# The hexagonal cell of tungsten carbide

Tungsten carbide, WC, is built from flat triangular layers of tungsten stacked directly above one another. Carbon fills half of the trigonal prisms between them, so each atom has six neighbours of the other kind, about 2.20 Å away. Mixing of tungsten 5d with carbon 2p states makes these bonds strong and the solid very stiff, yet it remains a metal. With one tungsten atom per cell in $P\bar{6}m2$, the lattice is simple hexagonal, although the paper used here labels it hcp.

## (a) What was measured, and what does a static calculation leave out?

**Solution.** The cell comes from "Reflectance spectral studies of spark plasma sintered tungsten carbide pellet" (2024, arXiv:2411.15754), where X-ray diffraction on a polycrystalline pellet gave these two lengths:

| quantity, as the paper describes it | measured | unit | conditions | method | source |
| --- | --- | --- | --- | --- | --- |
| a of hexagonal cell | 2.906 | Å | – | X-ray diffraction | this paper |
| c of hexagonal cell | 2.837 | Å | – | X-ray diffraction | this paper |

Symmetry fixes both atoms, so $a$ and $c$ are the only unknowns. Pores are an unlikely source of error. The pellet has a density of 15.51 g/cm³ against a theoretical 15.63, and in the same paper two TiC pellets of clearly different porosity agree in lattice constant within 0.001 Å, as do two TiN pellets. The paper states no error for the lengths, however, and no temperature or angle calibration for the diffraction, so differences of a few thousandths of an ångström should not be pressed.

The calculation holds the nuclei still. Zero-point motion and heat lengthen a real crystal, in so stiff a solid by roughly 0.1 to 0.2 % if the pattern was taken at room temperature. A perfect static calculation should therefore fall short of the measured lengths by about 0.003 to 0.006 Å.

## (b) Which density functionals should suit this cell, and do they?

**Solution.** Lattice constants follow from the total energy of the ground state, so density functional theory is the natural tool. LDA usually binds too tightly, PBE too weakly and RPBE more weakly still. PBEsol and AM05 were designed with solids and surfaces in mind and should fall between. The meta-GGA r2SCAN aims at broader accuracy for more work, and D3(BJ) adds a dispersion attraction to PBE. A coarse PBE run tests how much the numerical settings matter; all the other levels share one mesh and cutoff. VASP 6.6.1 returned:

| quantity | level | computed | measured | computed − measured |
| --- | --- | --- | --- | --- |
| lattice constant a (Å) | PBE, coarse k mesh, 300 eV | 2.922 | 2.906 | +0.016 (+0.5 %) |
|  | LDA | 2.890 |  | −0.016 (−0.6 %) |
|  | PBE | 2.924 |  | +0.018 (+0.6 %) |
|  | PBE+D3(BJ) | 2.904 |  | −0.002 (−0.1 %) |
|  | PBEsol | 2.901 |  | −0.005 (−0.2 %) |
|  | r2SCAN | 2.916 |  | +0.010 (+0.3 %) |
|  | RPBE | 2.935 |  | +0.029 (+1.0 %) |
|  | AM05 | 2.894 |  | −0.012 (−0.4 %) |
| lattice constant c (Å) | PBE, coarse k mesh, 300 eV | 2.846 | 2.837 | +0.009 (+0.3 %) |
|  | LDA | 2.818 |  | −0.019 (−0.7 %) |
|  | PBE | 2.850 |  | +0.013 (+0.4 %) |
|  | PBE+D3(BJ) | 2.835 |  | −0.002 (−0.1 %) |
|  | PBEsol | 2.831 |  | −0.006 (−0.2 %) |
|  | r2SCAN | 2.840 |  | +0.003 (+0.1 %) |
|  | RPBE | 2.860 |  | +0.023 (+0.8 %) |
|  | AM05 | 2.826 |  | −0.011 (−0.4 %) |

The expected order appears on both axes. PBEsol falls short by 0.005 and 0.006 Å, which lies at the upper end of the rough estimate for the missing motion of the nuclei. PBE+D3(BJ) is 0.002 Å short on each axis; with so rough an allowance and no stated experimental error, these two cannot be ranked. The dispersion term shortens $a$ by 0.020 Å from plain PBE. Its pairwise form was not devised for a dense metal, so theory gives reason to suspect that it offsets PBE's weak binding rather than describing a real dispersion effect of that size.

AM05 is too short by 0.012 and 0.011 Å. By the estimate in (a), nuclear motion would account for perhaps a quarter to a half of this, and the same correction reduces LDA's error without removing it. For r2SCAN, PBE and RPBE the correction works the other way: their cells are already longer than measured, and the excess expected after correction is larger than the table shows. For r2SCAN's $c$, though, the tabulated excess is so small that the data can hardly settle it.

Spin–orbit coupling is absent from all these runs. It may shift the cell slightly, but an omission common to every level cannot create the spread between them.

The paper's own PBE optimisation of the WC cell, with norm-conserving pseudopotentials and a 32×32×32 mesh, gave 2.922 and 2.847 Å. The authors call the agreement with their diffraction data good, which is fair at the half-percent level. The excess nevertheless has the same sign as in the PBE run here, and their calculated TiC and TiN cells are also slightly too large. That points to PBE itself more than to one set of numerical choices. One difference remains open: the paper includes spin–orbit coupling in its WC spectra but does not say whether it also entered the cell optimisation.

## (c) How is the AM05 cell obtained, and is it converged?

**Solution.** The relaxation is done twice, because the plane-wave basis is chosen for the starting cell and no longer quite fits once the cell has changed. The second, tighter run comes first here. `ISIF = 3` frees the cell, and the lengths are read under "VOLUME and BASIS-vectors".

Input:

```
=== INCAR ===
SYSTEM = WC
PREC = Accurate ; ENCUT = 600
EDIFF = 1E-7 ; ISMEAR = 1
SIGMA = 0.1 ; LREAL = .FALSE.
LASPH = .TRUE. ; NELM = 80
ALGO = Normal ; ISIF = 3
LWAVE = .FALSE. ; LCHARG = .FALSE.
GGA = AM ; IBRION = 2
NSW = 90 ; EDIFFG = -0.005
=== KPOINTS ===
regular mesh
0
G
  15 15 13
  0 0 0
=== POSCAR ===
WC
1.0
    2.8944258992     -0.0000000000      0.0000000000
   -1.4472129496      2.5066463580     -0.0000000000
   -0.0000000000      0.0000000000      2.8258204505
  W               C
     1     1
Direct
     0.0000000000000000    0.0000000000000000    0.0000000000000000
     0.6666666667000030    0.3333333332999970    0.5000000000000000
=== PAW datasets ===
W_sv C (PBE set)
[the cell comes from an earlier relaxation]
```

Launched with:

```
mpirun -np 1 vasp_std > vasp.out
```

Printed output ([...] marks what is left out):

```
--- OSZICAR ---
N       E                     dE             d eps       ncg     rms          rms(c)
[...]
DAV:  12    -0.234980412465E+02    0.80825E-06   -0.41763E-06  5254   0.180E-02    0.316E-03
DAV:  13    -0.234980412475E+02   -0.10164E-08   -0.88301E-08  3157   0.323E-03
   1 F= -.23498041E+02 E0= -.23498035E+02  d E =-.234980E+02
--- OUTCAR ---
 Subroutine INISYM returns: Found 12 space group operations
 Found    189 irreducible k-points:
   k-points           NKPTS =    189   k-points in BZ     NKDIM =    189   number of bands    NBANDS=     13
[...]
  in kB        0.3165897      0.3165897     -0.3256386      0.0000000     -0.0000000      0.0000000
  external PRESSURE =       0.1025136 kB  Pullay stress =       0.0000000 kB
[...]
 VOLUME and BASIS-vectors are now :
  energy-cutoff  :      600.00
  volume of cell :       20.50
      direct lattice vectors                 reciprocal lattice vectors
     2.894425899  0.000000000  0.000000000     0.345491657  0.199469701  0.000000000
    -1.447212950  2.506646358  0.000000000     0.000000000  0.398939402  0.000000000
     0.000000000  0.000000000  2.825820451     0.000000000  0.000000000  0.353879525
[...]
 POSITION                                       TOTAL-FORCE (eV/Angst)
      0.00000      0.00000      0.00000         0.000000      0.000000      0.000000
      1.44721      0.83555      1.41291        -0.000000     -0.000000      0.000000
[...]
  FREE ENERGIE OF THE ION-ELECTRON SYSTEM (eV)
  free  energy   TOTEN  =       -23.4980412475 eV
  energy  without entropy=      -23.4980239841  energy(sigma->0) =      -23.49803549
[...]
 reached required accuracy - stopping structural energy minimisation
[...]
```

The run used 27 s of wall time (27 s of CPU time) on 1 MPI rank of Intel Xeon Platinum 8259CL at 2.50GHz (Skylake/Cascade Lake), shared host; peak memory 0.19 GiB.

It stops after one ionic step, confirming the cell it was given. The remaining pressure of 0.10 kB is an average over stresses of about 0.3 kB that differ in sign between the layer plane and the axis; even these are negligible for so stiff a material. The zero forces prove nothing, since symmetry requires them. The energies with and without electronic entropy differ by only about 0.02 meV, so the smearing is harmless.

The earlier run, which actually found this cell, started from a deposited crystal structure:

The input, as changes against the previous one (- removed, + added):

```diff
-INCAR: EDIFF = 1E-7
-INCAR: EDIFFG = -0.005
+INCAR: EDIFF = 1E-6
+INCAR: EDIFFG = -0.01
-POSCAR: 2.89443 -0.00000 0.00000
-POSCAR: -1.44721 2.50665 -0.00000
-POSCAR: -0.00000 0.00000 2.82582
+POSCAR: 2.90650 0.00000 0.00000
+POSCAR: -1.45325 2.51710 0.00000
+POSCAR: 0.00000 0.00000 2.83660
-PAW: [the cell comes from an earlier relaxation]
```

Command:

```
mpirun -np 1 vasp_std > vasp.out
```

What it prints ([...] marks what is left out):

```
--- OSZICAR ---
   1 F= -.23494454E+02 E0= -.23494469E+02  d E =-.234945E+02
   2 F= -.23466377E+02 E0= -.23466328E+02  d E =0.280766E-01
   3 F= -.23498276E+02 E0= -.23498268E+02  d E =-.382253E-02
[...]
   7 F= -.23498290E+02 E0= -.23498284E+02  d E =-.168950E-04
   8 F= -.23498279E+02 E0= -.23498275E+02  d E =0.113534E-04
   9 F= -.23498293E+02 E0= -.23498288E+02  d E =-.318047E-05
--- OUTCAR ---
 Subroutine INISYM returns: Found 12 space group operations
 Found    189 irreducible k-points:
   k-points           NKPTS =    189   k-points in BZ     NKDIM =    189   number of bands    NBANDS=     13
[...]
  in kB        0.2398075      0.2398075     -0.3675575     -0.0000000      0.0000000     -0.0000000
  external PRESSURE =       0.0373525 kB  Pullay stress =       0.0000000 kB
[...]
 VOLUME and BASIS-vectors are now :
  energy-cutoff  :      600.00
  volume of cell :       20.50
      direct lattice vectors                 reciprocal lattice vectors
     2.894425899 -0.000000000  0.000000000     0.345491657  0.199469701 -0.000000000
    -1.447212950  2.506646358 -0.000000000     0.000000000  0.398939402 -0.000000000
    -0.000000000  0.000000000  2.825820451    -0.000000000 -0.000000000  0.353879525
[...]
 POSITION                                       TOTAL-FORCE (eV/Angst)
     -0.00000      0.00000     -0.00000        -0.000000      0.000000      0.000000
      1.44721      0.83555      1.41291         0.000000     -0.000000      0.000000
[...]
  FREE ENERGIE OF THE ION-ELECTRON SYSTEM (eV)
  free  energy   TOTEN  =       -23.4982933514 eV
  energy  without entropy=      -23.4982762382  energy(sigma->0) =      -23.49828765
[...]
 reached required accuracy - stopping structural energy minimisation
[...]
```

It took 2 min of wall time (1.9 min of CPU time) on 1 MPI rank of Intel Xeon Platinum 8259CL at 2.50GHz (Skylake/Cascade Lake), shared host; peak memory 0.2 GiB.

Over nine steps $a$ shrinks from 2.9065 to 2.8944 Å. The starting cell agrees with the pellet's to within 0.001 Å, which supports the measurement.

Such small cells are quick to relax. Even r2SCAN needed only 8.3 minutes of CPU time for both stages, against 2.4 for PBE with the same mesh, cutoff and processor type.

The coarse PBE run changed the mesh, the cutoff and the carbon dataset together, yet moved $a$ by only 0.002 Å and $c$ by 0.004 Å, though opposing shifts could be hidden in those sums. The line `GGA = AM` matters far more. Without it VASP would take the functional of the datasets, PBE, and $a$ would grow by 0.030 Å, turning a cell that is too short into one that is too long.
